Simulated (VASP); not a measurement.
# Li2Ga (Cmcm) in VASP: single point with PBEsol

Aim: the single point of Li2Ga with PBEsol.

All numbers are computed with VASP 6.6.1; they aren't measurements. Logs are shortened: lines on timing, memory, paths and dates and some standing lists are left out, and cuts for length are marked.

**1. The cell of the first run**

It takes space group Cmcm (No. 63, orthorhombic). The conventional cell has a = 4.614 Å, b = 9.741 Å, c = 4.391 Å, α = 90.00°, β = 90.00°, γ = 90.00°. Li (site symmetry m2m) has 7 Li at 2.74 to 3.37 Å and 7 Ga at 2.78 to 3.32 Å within 3.6 Å. Li (site symmetry m2m) has 5 Ga at 2.72 to 3.06 Å and 9 Li at 2.75 to 3.37 Å within 3.6 Å. Ga (site symmetry m2m) has 2 Ga at 2.64 Å and 12 Li at 2.72 to 3.32 Å within 3.5 Å.

**2. Single point, PBEsol (16.45 Å³/atom)**

INCAR reads:

```
ALGO = Fast
EDIFF = 1E-6
ENCUT = 520
GGA = PS
ISIF = 2
ISMEAR = 0
LASPH = True
LCHARG = True
LELF = True
LREAL = False
LVHAR = True
LWAVE = False
NBANDS = 28
NELM = 80
PREC = Accurate
SIGMA = 0.1
```

KPOINTS reads:

```
k-points
0
Gamma
  10 10 8
```

POSCAR reads:

```
Li2Ga
1.0
    2.3069703563     -4.8704119257      0.0000000000
    2.3069703563      4.8704119257      0.0000000000
    0.0000000000      0.0000000000      4.3912540025
Li Ga
4 2
Direct
    0.5844558918      0.4155441082      0.7500000000
    0.4155441082      0.5844558918      0.2500000000
    0.2389650024      0.7610349976      0.7500000000
    0.7610349976      0.2389650024      0.2500000000
    0.9251059172      0.0748940828      0.7500000000
    0.0748940828      0.9251059172      0.2500000000
```

Potentials or basis: VASP PAW PBE potentials, release 64 (Li_sv, Ga_d).

Started as:

```
> cat potpaw_PBE.64/Li_sv/POTCAR potpaw_PBE.64/Ga_d/POTCAR > POTCAR
> mpirun -np 1 vasp_std > vasp.out
```

OUTCAR:

```text
EDIFF = 1E-6
   ENCUT = 520
   GGA = PS
   ISIF = 2
   ISMEAR = 0
   LASPH = True
   LREAL = False
   NELM = 80
   PREC = Accurate

 ion  position               nearest neighbor table
   1  0.584  0.416  0.750-
   2  0.416  0.584  0.250-
   3  0.239  0.761  0.750-   6 2.72   6 2.72
   4  0.761  0.239  0.250-   5 2.72   5 2.72
   5  0.925  0.075  0.750-   6 2.64   6 2.64   4 2.72   4 2.72
   6  0.075  0.925  0.250-   5 2.64   5 2.64   3 2.72   3 2.72

  LATTYP: Found a base centered orthorhombic cell.
 ALAT       =     4.6139407126
 B/A-ratio  =     2.1111723054
 C/A-ratio  =     0.9517361137

  Lattice vectors:

 A1 = (   2.3069703563,  -4.8704119257,   0.0000000000)
 A2 = (   2.3069703563,   4.8704119257,   0.0000000000)
 A3 = (   0.0000000000,   0.0000000000,   4.3912540025)

Analysis of symmetry for initial positions (statically):
=====================================================================
 Subroutine PRICEL returns:
 Original cell was already a primitive cell.

 Routine SETGRP: Setting up the symmetry group for a
 base centered orthorhombic supercell.

 Subroutine GETGRP returns: Found  8 space group operations
 (whereof  4 operations were pure point group operations)
 out of a pool of  8 trial point group operations.

The static configuration has the point symmetry C_2h.
 The point group associated with its full space group is D_2h.

Analysis of symmetry for dynamics (positions and initial velocities):
=====================================================================
 Subroutine PRICEL returns:
 Original cell was already a primitive cell.

 Routine SETGRP: Setting up the symmetry group for a
 base centered orthorhombic supercell.

 Subroutine GETGRP returns: Found  8 space group operations
 (whereof  4 operations were pure point group operations)
 out of a pool of  8 trial point group operations.

The dynamic configuration has the point symmetry C_2h.
 The point group associated with its full space group is D_2h.

 Subroutine INISYM returns: Found  8 space group operations
 (whereof  4 operations are pure point group operations),
 and found     1 'primitive' translations

----------------------------------------------------------------------------------------

                                     Primitive cell

[... 93 lines left out ...]
   LNONCOLLINEAR =      F non collinear calculations
   LSORBIT =      F    spin-orbit coupling
   LASPH  =      T    aspherical Exc in radial PAW
   ENCUT  =  520.0 eV  38.22 Ry    6.18 a.u.  10.02 10.02  8.16*2*pi/ulx,y,z
   NELM   =     80;   NELMIN=  2; NELMDL= -5     # of ELM steps
   EDIFF  = 0.1E-05   stopping-criterion for ELM
   LREAL  =      F    real-space projection
   EDIFFG = 0.1E-04   stopping-criterion for IOM
   NSW    =      0    number of steps for IOM
   IBRION =     -1    ionic relax: 0-MD 1-quasi-New 2-CG
   NFREE  =      0    steps in history (QN), initial steepest desc. (CG)
   ISIF   =      2    stress and relaxation
   ISYM   =      2    0-nonsym 1-usesym 2-fastsym
   POTIM  = 0.5000    time-step for ionic-motion
   TEBEG  =    0.0;   TEEND  =   0.0 temperature during run
   PSTRESS=    0.0 pullay stress
   NELECT =      38.0000    total number of electrons
   NUPDOWN=      -1.0000    fix difference up-down
   EMIN   =  10.00;   EMAX   =-10.00  energy-range for DOS
   EFERMI =   0.00;   METHOD = LEGACY
   ISMEAR =     0;   SIGMA  =   0.10  broadening in eV -4-tet -1-fermi 0-gaus
   EFERMI_NEDOS =   21; number of points for ismear=-14 and -15
   IALGO  =     68    algorithm
   IMIX   =      4    mixing-type and parameters
     AMIX     =   0.40;   BMIX     =  1.00
     AMIX_MAG =   1.60;   BMIX_MAG =  1.00
  volume/ion in A,a.u.               =      16.45       110.99
  Fermi-wavevector in a.u.,A,eV,Ry     =   1.191043  2.250744 19.300985  1.418582
  Thomas-Fermi vector in A             =   2.327113
   LORBIT       =      0    0 simple, 1 ext, 2 COOP (PROOUT), +10 PAW based schemes
   GGA     = PS    functional components
   LHFCALC =     F    Hartree Fock is set to
   AEXX    =    0.0000 exact exchange contribution
   IVDW    =     0    specifies the selected vdW correction
   LEPSILON=     F    determine dielectric tensor
   LRPA    =     F    only Hartree local field effects (RPA)
 non-spin polarized calculation
 RMM-DIIS sequential band-by-band and
 Gauss-broadening in eV      SIGMA  =   0.10
  energy-cutoff  :      520.00
  volume of cell :       98.68
 maximum number of plane-waves:      2682
   NGX = 21   NGY = 21   NGZ = 17

 number of electron      37.9999974 magnetization

 Free energy of the ion-electron system (eV)
  ---------------------------------------------------
  ext. energy  EPLUGINS =         0.00000000
  ---------------------------------------------------
  free energy    TOTEN  =       -16.33426777 eV

  energy without entropy =      -16.32490576  energy(sigma->0) =      -16.32958676

 E-fermi :   2.6977     XC(G=0):  -9.0238

 val. band max:        2.6950352715   @ k =   0.5000   0.1000   0.2500
 cond. band min:       2.6996803688   @ k =   0.4000   0.2000   0.2500
 fundamental gap:      0.0046450973
 Fermi energy:         2.6976677753

 k-point     1 :       0.0000    0.0000    0.0000
  band No.  band energies     occupation
      1     -42.9312      2.00000
      2     -42.9087      2.00000
      3     -42.6889      2.00000
      4     -42.6821      2.00000
      5     -11.7886      2.00000
      6     -11.7388      2.00000
[... 733 lines left out ...]
     27       9.2629      0.00000
     28      11.2700      0.00000

 [... further k-points ...]
[... 5 lines left out ...]
  --------------------------------------------------------------------------------------
  -------------------------------------------------------------------------------------
  Total       -1.7004947     -1.6745576     -1.7026420      0.0000000     -0.0000000      0.0000000
  in kB      -27.6095670    -27.1884477    -27.6444321      0.0000000     -0.0000000      0.0000000
  external PRESSURE =     -27.4808156 kB  Pullay stress =       0.0000000 kB

 VOLUME and BASIS-vectors are now :
 -----------------------------------------------------------------------------
  energy-cutoff  :      520.00
  volume of cell :       98.68
      direct lattice vectors                 reciprocal lattice vectors
     2.306970356 -4.870411926  0.000000000     0.216734471 -0.102660721  0.000000000
     2.306970356  4.870411926  0.000000000     0.216734471  0.102660721  0.000000000
     0.000000000  0.000000000  4.391254003     0.000000000  0.000000000  0.227725383

 POSITION                                       TOTAL-FORCE (eV/Angst)
 -----------------------------------------------------------------------------------
      2.30697     -0.82267      3.29344         0.000000      0.000583     -0.000000
      2.30697      0.82267      1.09781         0.000000     -0.000583     -0.000000
      2.30697      2.54270      3.29344         0.000000     -0.002215     -0.000000
      2.30697     -2.54270      1.09781         0.000000      0.002215      0.000000
      2.30697     -4.14088      3.29344         0.000000      0.006490     -0.000000
      2.30697      4.14088      1.09781         0.000000     -0.006490      0.000000
 -----------------------------------------------------------------------------------
    total drift:                                0.000000      0.000000     -0.000000

  FREE ENERGIE OF THE ION-ELECTRON SYSTEM (eV)
  ---------------------------------------------------
  free  energy   TOTEN  =       -16.3342677661 eV

  energy  without entropy=      -16.3249057624  energy(sigma->0) =      -16.32958676
```

stdout:

```text
POSCAR found type information on POSCAR LiGa
 POSCAR found :  2 types and       6 ions
 scaLAPACK will be used
 -----------------------------------------------------------------------------
|                                                                             |
|                                                                             |
|     You enforced a specific xc type in the INCAR file but a different       |
|     I HOPE YOU KNOW WHAT YOU ARE DOING!                                     |
|                                                                             |
 -----------------------------------------------------------------------------

 LDA part: xc-table for (Slater+PW92), standard interpolation
 POSCAR, INCAR and KPOINTS ok, starting setup
 FFT: planning ... GRIDC
 FFT: planning ... GRID_SOFT
 FFT: planning ... GRID
 WAVECAR not read
 entering main loop
WARNING in EDDRMM: call to ZHEGV failed, returncode =   8  4     15
WARNING in EDDRMM: call to ZHEGV failed, returncode =   6  3      6
WARNING in EDDRMM: call to ZHEGV failed, returncode =   8  4     18
WARNING in EDDRMM: call to ZHEGV failed, returncode =   6  3     11
WARNING in EDDRMM: call to ZHEGV failed, returncode =   6  3     16
WARNING in EDDRMM: call to ZHEGV failed, returncode =   8  4     10
WARNING in EDDRMM: call to ZHEGV failed, returncode =   6  3     18
WARNING in EDDRMM: call to ZHEGV failed, returncode =   6  3     15
WARNING in EDDRMM: call to ZHEGV failed, returncode =   6  3     17
```

Run time: 8.5 min. Hardware: 1 thread of AMD EPYC 9R45 (Zen 5), shared host; peak memory 0.44 GiB.

What came out:

```yaml
Free_energy: -16.3343 eV
Largest_force: 0.006 eV/Å
Band_gap_on_the_k_mesh: zero (bands 19 and 20 overlap by 2.91 eV)
```

Forces on the atoms (eV/Å):
```
Li   0.000  0.001  0.000
Li   0.000 -0.001  0.000
Li   0.000 -0.002  0.000
Li   0.000  0.002  0.000
Ga   0.000  0.006  0.000
Ga   0.000 -0.006  0.000
```

Levels at points of the mesh, in eV from the Fermi level:
| k point | band 15 | band 16 | band 17 | band 18 | band 19 | band 20 | band 21 | band 22 | band 23 | band 24 |
| --- | --- | --- | --- | --- | --- | --- | --- | --- | --- | --- |
| (0.00, 0.00, 0.00) | -8.05 | -2.98 | -1.17 | -0.94 | -0.40 | 1.07 | 1.68 | 2.47 | 2.97 | 5.23 |
| (0.50, 0.00, 0.00) | -7.57 | -3.93 | -2.52 | -1.20 | -0.05 | 1.46 | 2.22 | 2.45 | 3.74 | 4.72 |
| (0.50, 0.50, 0.00) | -7.69 | -4.85 | -1.41 | -0.30 | 1.31 | 1.59 | 1.67 | 2.53 | 4.44 | 4.96 |
| (0.00, 0.00, 0.50) | -6.31 | -6.31 | -0.49 | -0.49 | 1.27 | 1.27 | 1.47 | 1.47 | 3.17 | 3.17 |
| (0.50, 0.00, 0.50) | -5.76 | -5.76 | -1.95 | -1.95 | -1.20 | -1.20 | 1.95 | 1.95 | 6.02 | 6.02 |
| (0.50, 0.50, 0.50) | -5.99 | -5.99 | -2.52 | -2.52 | 0.57 | 0.57 | 2.88 | 2.88 | 6.58 | 6.60 |

Caveat: the cutoff is under 1.25 times the usual one of these potentials, so pressure, stress and relaxed cells hold a basis-set (Pulay) error; the PAW data sets were made with another functional, which shifts forces and pressure a little.
